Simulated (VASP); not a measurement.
# CrAgSe2: the relaxed cell at several levels, part 2 of 3

How close do the usual functionals, with and without dispersion, come to the cell of CrAgSe2? The start is a cell from a database of measured crystal structures.

VASP 6.6.1, plane waves and PAW; the level of theory is named at each step.

Still holding for the runs below: The cell holds one magnetic atom, so no antiferromagnetic order fits into it. Experiment finds antiferromagnetic order in this phase (below 32 K, arxiv:2109.02582), so this ferromagnetic run describes another state.

So far. Step 2 (Relaxation with PBEsol): It ends with a largest force of 0.009 eV/Å and a pressure of -0.01 GPa. The volume lies -2.3 % from that of the database's start, which holds the thermal and zero-point expansion of its experiment. The conventional cell has a = 3.687 and c = 20.658 Å.

### Step 3. Relaxation with LDA

This step: LDA, spin-polarised from a ferromagnetic start (one magnetic atom a cell); plane waves and PAW (Cr_pv, Ag, Se) (VASP 6.6.1).

LDA, the lowest rung, knows the local density alone.

Contents of INCAR:

```
SYSTEM = CrAgSe2
PREC = Accurate
ENCUT = 520
EDIFF = 1E-06
NELM = 100
ISMEAR = -1
SIGMA = 0.05
LREAL = .FALSE.
ALGO = Normal
GGA = CA
NBANDS = 27
ISPIN = 2
MAGMOM = 3 0 0 0
LASPH = .TRUE.
LMAXMIX = 4
LORBIT = 11
LWAVE = .FALSE.
LCHARG = .FALSE.
KPAR = 2
IBRION = 2
NSW = 60
ISIF = 3
EDIFFG = -0.01
```

Contents of POSCAR:

```
CrAgSe2
1.0
   -3.6809000000      0.0000000000      0.0000000000
    1.8404500000     -3.1877529088      0.0000000000
    1.8404500000      1.0625843029      7.0700000000
Cr Ag Se
1 1 2
Direct
    0.0000000000      0.0000000000      0.0000000000
    0.3058000000      0.1529000000      0.4587000000
    0.5388000000      0.2694000000      0.8082000000
    0.4670000000      0.7335000000      0.2005000000
```

Contents of KPOINTS:

```
Automatic mesh
0
Gamma
6 6 6
0 0 0
```

PAW data sets: Cr_pv, Ag and Se (PBE family, release 64).

Launch:

```console
$ mpirun -np 2 vasp_std
```

Output:

```text
[banner, memory and clock lines left out]
running    2 mpi-ranks, on    1 nodes
 distrk:  each k-point on    1 cores,    2 groups
 distr:  one band on    1 cores,    1 groups

 POSCAR found type information on POSCAR CrAgSe
 POSCAR found :  3 types and       4 ions
 [... a notice as in an earlier step ...]

 LDA part: xc-table for (Slater(with rela. corr.)+CA(PZ))
 , standard interpolation
 POSCAR, INCAR and KPOINTS ok, starting setup
 FFT: planning ... GRIDC
 FFT: planning ... GRID_SOFT
 FFT: planning ... GRID
 WAVECAR not read
 entering main loop
       N       E                     dE             d eps       ncg     rms          rms(c)
DAV:   1     0.256496200215E+03    0.25650E+03   -0.17241E+04  3616   0.123E+03
DAV:   2    -0.102935757403E+02   -0.26679E+03   -0.25499E+03  3590   0.310E+02
DAV:   3    -0.252482122694E+02   -0.14955E+02   -0.14634E+02  4244   0.760E+01
DAV:   4    -0.254917938049E+02   -0.24358E+00   -0.24307E+00  4116   0.965E+00
DAV:   5    -0.254974097645E+02   -0.56160E-02   -0.56146E-02  4763   0.137E+00    0.137E+01
DAV:   6    -0.258208103527E+02   -0.32340E+00   -0.15938E+01  3778   0.389E+01    0.176E+01
DAV:   7    -0.236874794938E+02    0.21333E+01   -0.11562E+01  4076   0.479E+01    0.749E+00
DAV:   8    -0.235483409117E+02    0.13914E+00   -0.81382E-01  3741   0.723E+00    0.350E+00
DAV:   9    -0.234995810481E+02    0.48760E-01   -0.24429E-01  4024   0.427E+00    0.110E+00
DAV:  10    -0.235033140308E+02   -0.37330E-02   -0.21769E-02  3887   0.102E+00    0.548E-01
DAV:  11    -0.235018919304E+02    0.14221E-02   -0.28463E-03  4400   0.567E-01    0.222E-01
DAV:  12    -0.235019952191E+02   -0.10329E-03   -0.12468E-03  4049   0.262E-01    0.672E-02
DAV:  13    -0.235020028646E+02   -0.76455E-05   -0.97715E-05  4177   0.739E-02    0.380E-02
DAV:  14    -0.235020057554E+02   -0.28908E-05   -0.93926E-06  4198   0.226E-02    0.189E-02
DAV:  15    -0.235020062554E+02   -0.49993E-06   -0.22484E-06  3204   0.915E-03
   1 F= -.23502006E+02 E0= -.23501182E+02  d E =-.235020E+02  mag=     2.9994
 curvature:   0.00 expect dE= 0.000E+00 dE for cont linesearch  0.000E+00
 trial: gam= 0.00000 g(F)=  0.312E-01 g(S)=  0.259E+00 ort = 0.000E+00 (trialstep = 0.100E+01)
 search vector abs. value=  0.291E+00
 bond charge predicted
       N       E                     dE             d eps       ncg     rms          rms(c)
DAV:   1    -0.277181802580E+02   -0.42162E+01   -0.68290E+01  3612   0.783E+01    0.173E+01
DAV:   2    -0.264868868187E+02    0.12313E+01   -0.25412E+01  3650   0.491E+01    0.175E+01
DAV:   3    -0.242857680398E+02    0.22011E+01   -0.19198E+01  4019   0.566E+01    0.894E+00
DAV:   4    -0.236143642340E+02    0.67140E+00   -0.23235E+00  3687   0.121E+01    0.426E+00
DAV:   5    -0.235735304233E+02    0.40834E-01   -0.29890E-01  3927   0.408E+00    0.199E+00
DAV:   6    -0.235754739436E+02   -0.19435E-02   -0.79961E-02  4268   0.194E+00    0.734E-01
DAV:   7    -0.235758579682E+02   -0.38402E-03   -0.65924E-03  4019   0.545E-01    0.409E-01
DAV:   8    -0.235753821569E+02    0.47581E-03   -0.89914E-04  4122   0.206E-01    0.172E-01
DAV:   9    -0.235753905805E+02   -0.84236E-05   -0.13977E-04  4414   0.946E-02    0.609E-02
DAV:  10    -0.235754126652E+02   -0.22085E-04   -0.36248E-05  4145   0.402E-02    0.186E-02
DAV:  11    -0.235754135070E+02   -0.84185E-06   -0.37270E-06  3921   0.173E-02
   2 F= -.23575414E+02 E0= -.23572061E+02  d E =-.734073E-01  mag=     2.9530
[... from here on, the cycles between the ionic steps are left out ...]
   3 F= -.23602739E+02 E0= -.23600831E+02  d E =-.100732E+00  mag=     2.9808
   4 F= -.23609923E+02 E0= -.23608052E+02  d E =-.718432E-02  mag=     2.9815
   5 F= -.23611357E+02 E0= -.23609512E+02  d E =-.861876E-02  mag=     2.9821
   6 F= -.23614796E+02 E0= -.23613171E+02  d E =-.343873E-02  mag=     2.9851
   7 F= -.23615687E+02 E0= -.23614206E+02  d E =-.432984E-02  mag=     2.9870
   8 F= -.23616210E+02 E0= -.23614839E+02  d E =-.522903E-03  mag=     2.9884
   9 F= -.23616261E+02 E0= -.23614937E+02  d E =-.574246E-03  mag=     2.9890
  10 F= -.23616325E+02 E0= -.23615186E+02  d E =-.637491E-04  mag=     2.9912
  11 F= -.23616384E+02 E0= -.23615171E+02  d E =-.122250E-03  mag=     2.9904
  12 F= -.23616384E+02 E0= -.23615162E+02  d E =-.122788E-03  mag=     2.9903
  13 F= -.23616373E+02 E0= -.23615156E+02  d E =0.114916E-04  mag=     2.9903
 trial-energy change:    0.000011  1 .order   -0.000009   -0.000056    0.000038
 step:   0.3835(harm=  0.7308)  dis= 0.00028  next Energy=   -23.616392 (dE=-0.809E-05)
 bond charge predicted
       N       E                     dE             d eps       ncg     rms          rms(c)
DAV:   1    -0.236164913288E+02   -0.11811E-03   -0.58288E-03  4217   0.102E+00    0.102E-01
DAV:   2    -0.236164870182E+02    0.43106E-05   -0.11247E-03  3678   0.350E-01    0.978E-02
DAV:   3    -0.236163988582E+02    0.88160E-04   -0.26612E-04  3690   0.218E-01    0.358E-02
DAV:   4    -0.236163897472E+02    0.91111E-05   -0.23387E-05  3774   0.454E-02    0.151E-02
DAV:   5    -0.236163878036E+02    0.19435E-05   -0.37947E-06  4105   0.148E-02    0.874E-03
DAV:   6    -0.236163875493E+02    0.25430E-06   -0.32626E-07  1797   0.618E-03
  14 F= -.23616388E+02 E0= -.23615171E+02  d E =-.334699E-05  mag=     2.9903
 curvature:  -0.19 expect dE=-0.351E-05 dE for cont linesearch -0.436E-07
 trial: gam= 0.37402 g(F)=  0.102E-04 g(S)=  0.866E-05 ort =-0.328E-05 (trialstep = 0.106E+01)
 search vector abs. value=  0.228E-04
 reached required accuracy - stopping structural energy minimisation
```

Run time: 8.4 min. Hardware: 2 MPI ranks of Intel Xeon Platinum 8375C at 2.90GHz (Ice Lake), shared host; peak memory 0.53 GiB; 17 min of CPU time.

From OUTCAR (step 3):

```text
The static configuration has the point symmetry C_3v.

 Found     32 irreducible k-points:

   NELECT =      35.0000    total number of electrons

 E-fermi :   5.7240

 spin component 1
 k-point     1 :       0.0000    0.0000    0.0000
  band No.  band energies     occupation
    ...
     15       4.1820      1.00000
     16       4.3241      1.00000
     17       4.6415      1.00000
     18       5.5537      0.96790
     19       5.5537      0.96790
     20       7.2189      0.00000
     21       7.7561      0.00000
     22       7.7561      0.00000
     23      10.5045      0.00000
     24      11.3726      0.00000
    ...

 k-point     2 :       0.1667    0.0000    0.0000
  band No.  band energies     occupation
    ...
     15       3.9105      1.00000
     16       4.1961      1.00000
     17       4.6837      1.00000
     18       5.3365      0.99957
     19       5.5211      0.98301
     20       6.7193      0.00000
     21       7.5456      0.00000
     22       8.3752      0.00000
     23      11.3655      0.00000
     24      11.4023      0.00000
    ...

 k-point     3 :       0.3333   -0.0000    0.0000
  band No.  band energies     occupation
    ...
     15       3.5604      1.00000
     16       3.7669      1.00000
     17       4.4744      1.00000
     18       4.9187      1.00000
     19       4.9613      1.00000
     20       7.0303      0.00000
     21       7.6624      0.00000
     22       8.4826      0.00000
     23       9.9606      0.00000
     24      11.3713      0.00000
    ...

 k-point     4 :       0.5000    0.0000    0.0000
  band No.  band energies     occupation
    ...
     15       3.2704      1.00000
     16       3.6405      1.00000
     17       4.2884      1.00000
     18       4.6434      1.00000
     19       4.7837      1.00000
     20       7.3936      0.00000
     21       7.8146      0.00000
     22       7.9889      0.00000
     23       8.4991      0.00000
     24      11.3707      0.00000
    ...

  Total       -0.0098999     -0.0098999     -0.0228446      0.0000000      0.0000000     -0.0000000
  in kB       -0.2028483     -0.2028483     -0.4680861      0.0000000      0.0000000     -0.0000000
  external PRESSURE =      -0.2912609 kB  Pullay stress =       0.0000000 kB

  energy-cutoff  :      520.00
  volume of cell :       78.19
      direct lattice vectors                 reciprocal lattice vectors
    -3.640132685 -0.000000000 -0.000000000    -0.274715261 -0.158606930  0.097837487
     1.820066342 -3.152447378 -0.000000000     0.000000000 -0.317213860  0.048918744
     1.820066342  1.050815793  6.814020721    -0.000000000 -0.000000000  0.146756231

 POSITION                                       TOTAL-FORCE (eV/Angst)
 -----------------------------------------------------------------------------------
      0.00000     -0.00000      0.01094         0.000000     -0.000000      0.008589
      0.00000     -0.00000      3.06210        -0.000000      0.000000     -0.008713
     -0.00000     -0.00000      5.53750         0.000000     -0.000000      0.005661
      0.00000     -2.10163      1.38835         0.000000      0.000000     -0.005537
 -----------------------------------------------------------------------------------
    total drift:                                0.000005      0.000003     -0.000191

  FREE ENERGIE OF THE ION-ELECTRON SYSTEM (eV)
  ---------------------------------------------------
  free  energy   TOTEN  =       -23.6163875493 eV

  energy  without entropy=      -23.6139538833  energy(sigma->0) =      -23.61517072

 total charge
# of ion       s       p       d       tot
------------------------------------------
    1        0.267   6.281   4.181  10.730
    2        0.355   0.272   9.233   9.860
    3        1.449   2.394   0.053   3.896
    4        1.451   2.391   0.056   3.898
--------------------------------------------------
tot          3.522  11.338  13.523  28.383

 magnetization (x)
# of ion       s       p       d       tot
------------------------------------------
    1        0.030   0.032   2.764   2.825
    2        0.008   0.004   0.006   0.018
    3       -0.003  -0.065   0.014  -0.054
    4        0.001  -0.026   0.010  -0.015
--------------------------------------------------
tot          0.037  -0.056   2.794   2.775

[... 8 parts as in an earlier step ...]

[... 9 further parts left out ...]
```

Direct gaps are counted within one spin. The PAW data sets were made with PBE, though LDA sets exist; this is a small mismatch.

The steps of the relaxation:

```
step  energy less that of the first step (eV)  largest force (eV/Å)  pressure (GPa)  volume (Å³)
   1                                   0.0000                0.6370           -5.12        82.96
   2                                  -0.0734                0.3270            3.53        75.25
   3                                  -0.1007                0.3975            0.26        77.75
   4                                  -0.1079                0.1688            0.08        77.81
   5                                  -0.1094                0.1434            0.05        77.86
   6                                  -0.1128                0.0290            0.01        77.96
   7                                  -0.1137                0.0604           -0.03        78.04
   8                                  -0.1142                0.0288            0.13        78.01
   9                                  -0.1143                0.0150            0.19        77.99
  10                                  -0.1143                0.0193           -0.12        78.32
  11                                  -0.1144                0.0128           -0.01        78.18
  12                                  -0.1144                0.0129            0.07        78.17
  13                                  -0.1144                0.0066           -0.07        78.23
  14                                  -0.1144                0.0087           -0.03        78.19
```

```
conventional cell, symmetrised  before   after  change
                         a (Å)   3.681   3.640  -1.1 %
                         b (Å)   3.681   3.640  -1.1 %
                         c (Å)  21.210  20.442  -3.6 %
              volume (Å³/atom)   20.74   19.55  -5.7 %
```

The atoms that moved most (Å, as changes of fractional coordinates times the final cell):

```
atom     dx     dy      dz  length
 Ag2  0.000  0.000  -0.063   0.063
 Se3  0.000  0.000   0.030   0.030
 Se4  0.000  0.000   0.022   0.022
 Cr1  0.000  0.000   0.011   0.011
```

Final coordinates:

```cif
data_structure
_symmetry_space_group_name_H-M 'P 1'
_symmetry_Int_Tables_number 1
_cell_length_a 3.6401
_cell_length_b 3.6401
_cell_length_c 7.1308
_cell_angle_alpha 90.000
_cell_angle_beta 104.788
_cell_angle_gamma 120.000
_cell_volume 78.19
loop_
_atom_site_label
_atom_site_type_symbol
_atom_site_fract_x
_atom_site_fract_y
_atom_site_fract_z
_atom_site_occupancy
Cr1 Cr 0.00107 0.00054 0.00161 1
Ag2 Ag 0.29959 0.14979 0.44938 1
Se3 Se 0.54177 0.27089 0.81266 1
Se4 Se 0.46917 0.73458 0.20375 1
```

This step gave:

* free energy (TOTEN): -23.62 eV
* energy at zero smearing: -23.62 eV
* Fermi energy: 5.724 eV
* pressure: -0.02913 GPa
* moment of the cell, from the last line of the log: 2.990 μB
* conduction bottom at k: 0.5, 0, 0
* least direct gap on the k-mesh, within one spin: 0.7549 eV
* SCF cycles over all ionic steps: 106
* gap on the k-mesh: 0.1804 eV

Spin moment in the PAW sphere by atom:

```
atom  spin moment in the PAW sphere (μB)
 Cr1                                2.83
 Ag2                                0.02
 Se3                               -0.05
 Se4                               -0.01
```

It ends at 19.55 Å³/atom, -5.7 % from the start, with -0.03 GPa left. The conventional cell has a = 3.640 and c = 20.442 Å.

### Step 4. Relaxation with PBE

This step: PBE, spin-polarised from a ferromagnetic start (one magnetic atom a cell); plane waves and PAW (Cr_pv, Ag, Se) (VASP 6.6.1).

PBE, the usual starting point, adds the gradient of the density.

Edit INCAR of step 3 so:

```diff
@@ -9,3 +9,3 @@
 ALGO = Normal
-GGA = CA
+GGA = PE
 NBANDS = 27
```

POSCAR is that of step 3.

KPOINTS is that of step 3.

Launch:

```console
$ mpirun -np 2 vasp_std
```

Output:

```text
[banner, memory and clock lines left out]
running    2 mpi-ranks, on    1 nodes
[...]
LDA part: xc-table for (Slater+PW92), standard interpolation
 POSCAR, INCAR and KPOINTS ok, starting setup
[...]
entering main loop
       N       E                     dE             d eps       ncg     rms          rms(c)
DAV:   1     0.259476965288E+03    0.25948E+03   -0.17313E+04  3616   0.123E+03
DAV:   2    -0.719234194295E+01   -0.26667E+03   -0.25485E+03  3598   0.310E+02
DAV:   3    -0.219188168337E+02   -0.14726E+02   -0.14429E+02  4225   0.757E+01
DAV:   4    -0.221540759986E+02   -0.23526E+00   -0.23480E+00  4121   0.955E+00
[...]
DAV:  14    -0.206564802655E+02   -0.11575E-04   -0.19310E-05  3831   0.318E-02    0.168E-02
DAV:  15    -0.206564843165E+02   -0.40510E-05   -0.58171E-06  3795   0.137E-02    0.443E-03
DAV:  16    -0.206564844228E+02   -0.10635E-06   -0.41322E-07  2692   0.452E-03
   1 F= -.20656484E+02 E0= -.20656247E+02  d E =-.206565E+02  mag=     3.0002
[... from here on, the cycles between the ionic steps are left out ...]
   2 F= -.20682793E+02 E0= -.20682517E+02  d E =-.263085E-01  mag=     3.0003
   3 F= -.20683238E+02 E0= -.20682969E+02  d E =-.267539E-01  mag=     3.0003
   4 F= -.20690102E+02 E0= -.20689901E+02  d E =-.686399E-02  mag=     3.0002
   5 F= -.20692434E+02 E0= -.20692279E+02  d E =-.919598E-02  mag=     3.0001
   6 F= -.20694502E+02 E0= -.20694354E+02  d E =-.206751E-02  mag=     3.0001
   7 F= -.20694636E+02 E0= -.20694492E+02  d E =-.220215E-02  mag=     3.0001
   8 F= -.20694643E+02 E0= -.20694498E+02  d E =-.220879E-02  mag=     3.0001
   9 F= -.20694987E+02 E0= -.20694846E+02  d E =-.343920E-03  mag=     3.0001
  10 F= -.20695019E+02 E0= -.20694880E+02  d E =-.376387E-03  mag=     3.0001
  11 F= -.20695018E+02 E0= -.20694880E+02  d E =-.375242E-03  mag=     3.0001
  12 F= -.20695123E+02 E0= -.20694980E+02  d E =-.104582E-03  mag=     3.0001
  13 F= -.20695131E+02 E0= -.20694990E+02  d E =-.112727E-03  mag=     3.0001
  14 F= -.20695131E+02 E0= -.20694990E+02  d E =-.112729E-03  mag=     3.0001
  15 F= -.20695142E+02 E0= -.20695000E+02  d E =-.104530E-04  mag=     3.0001
 trial-energy change:   -0.000010  1 .order   -0.000013   -0.000019   -0.000007
 step:   2.1666(harm=  2.1666)  dis= 0.00073  next Energy=   -20.695146 (dE=-0.153E-04)
 reached required accuracy - stopping structural energy minimisation
```

Elapsed: 9.1 min, on 2 MPI ranks; peak memory 0.63 GiB; 18 min of CPU time.

From OUTCAR (step 4):

```text
  Total       -0.0051769     -0.0051769      0.0208952      0.0000000     -0.0000000      0.0000000
  in kB       -0.0965874     -0.0965874      0.3898495      0.0000000     -0.0000000      0.0000000
  external PRESSURE =       0.0655583 kB  Pullay stress =       0.0000000 kB

 POSITION                                       TOTAL-FORCE (eV/Angst)
 -----------------------------------------------------------------------------------
     -0.00000     -0.00000      0.00381        -0.000000      0.000000     -0.001980
      0.00000     -0.00000      3.16771        -0.000000     -0.000000      0.004636
     -0.00000     -0.00000      5.71926         0.000000      0.000000     -0.003295
     -0.00000     -2.17032      1.40619         0.000000     -0.000000      0.000640
 -----------------------------------------------------------------------------------
    total drift:                                0.000007      0.000004     -0.000257

  FREE ENERGIE OF THE ION-ELECTRON SYSTEM (eV)
  ---------------------------------------------------
  free  energy   TOTEN  =       -20.6951415372 eV

  energy  without entropy=      -20.6948578026  energy(sigma->0) =      -20.69499967

 magnetization (x)
# of ion       s       p       d       tot
------------------------------------------
    1        0.043   0.037   2.905   2.985
    2        0.007   0.000  -0.007  -0.000
    3       -0.005  -0.110   0.011  -0.104
    4       -0.001  -0.070   0.008  -0.063
--------------------------------------------------
tot          0.044  -0.143   2.917   2.817

[... 2 parts as in an earlier step ...]

[... 2 further parts left out ...]
[key lines of the parts left out:]
E-fermi :   4.9682
```

Relaxation path:

```
step  energy less that of the first step (eV)  largest force (eV/Å)  pressure (GPa)  volume (Å³)
   1                                   0.0000                0.5349            2.03        82.96
   2                                  -0.0263                0.1874           -0.66        86.15
   3                                  -0.0268                0.2210           -0.36        85.77
   4                                  -0.0336                0.0814           -0.06        85.64
   5                                  -0.0359                0.1177            0.25        85.51
   6                                  -0.0380                0.0483           -0.02        85.94
   7                                  -0.0382                0.0534           -0.18        86.11
   8                                  -0.0382                0.0527           -0.14        86.08
   9                                  -0.0385                0.0372            0.02        85.89
  10                                  -0.0385                0.0349            0.06        85.83
  11                                  -0.0385                0.0338            0.12        85.79
  12                                  -0.0386                0.0117            0.00        85.91
  13                                  -0.0386                0.0119            0.02        85.89
  14                                  -0.0386                0.0125           -0.01        85.89
  15                                  -0.0387                0.0046            0.01        85.87
```

```
conventional cell, symmetrised  before   after  change
                         a (Å)   3.681   3.759  +2.1 %
                         b (Å)   3.681   3.759  +2.1 %
                         c (Å)  21.210  21.051  -0.7 %
              volume (Å³/atom)   20.74   21.47  +3.5 %
```

The atoms that moved most (Å, as changes of fractional coordinates times the final cell):

```
atom     dx     dy      dz  length
 Ag2  0.000  0.000  -0.051   0.051
 Se3  0.000  0.000   0.048   0.048
```

Final coordinates:

```xyz
4
Lattice="-3.7591 0.0000 0.0000 1.8796 -3.2555 0.0000 1.8796 1.0852 7.0172" Properties=species:S:1:pos:R:3 pbc="T T T"
Cr    0.0000    0.0000    0.0038
Ag    0.0000    0.0000    3.1677
Se    0.0000    0.0000    5.7193
Se    0.0000   -2.1703    1.4062
```

It ends at 21.47 Å³/atom, +3.5 % from the start, with 0.01 GPa left. The conventional cell has a = 3.759 and c = 21.051 Å.

(Continued in part 3 of 3.)

[Lines on the potential files, build, host, timing and source positions are cut from VASP's logs without a mark.]

[Logs are printed without paths, hosts, clocks, repeated set-up lines and the standing remarks that a program may print on its own settings, such as how far it seeks lower states.]

[Hosts, paths, dates, database ids (printed as entryN), source tags and the programs' standing remarks are cut or masked in the printed files.]

[A measured line is paired with the nearest computed mode of its activity, which favours agreement.]

[In band tables of VASP the shares of atoms and orbitals are scaled to a sum of 1 inside the atoms' spheres.]
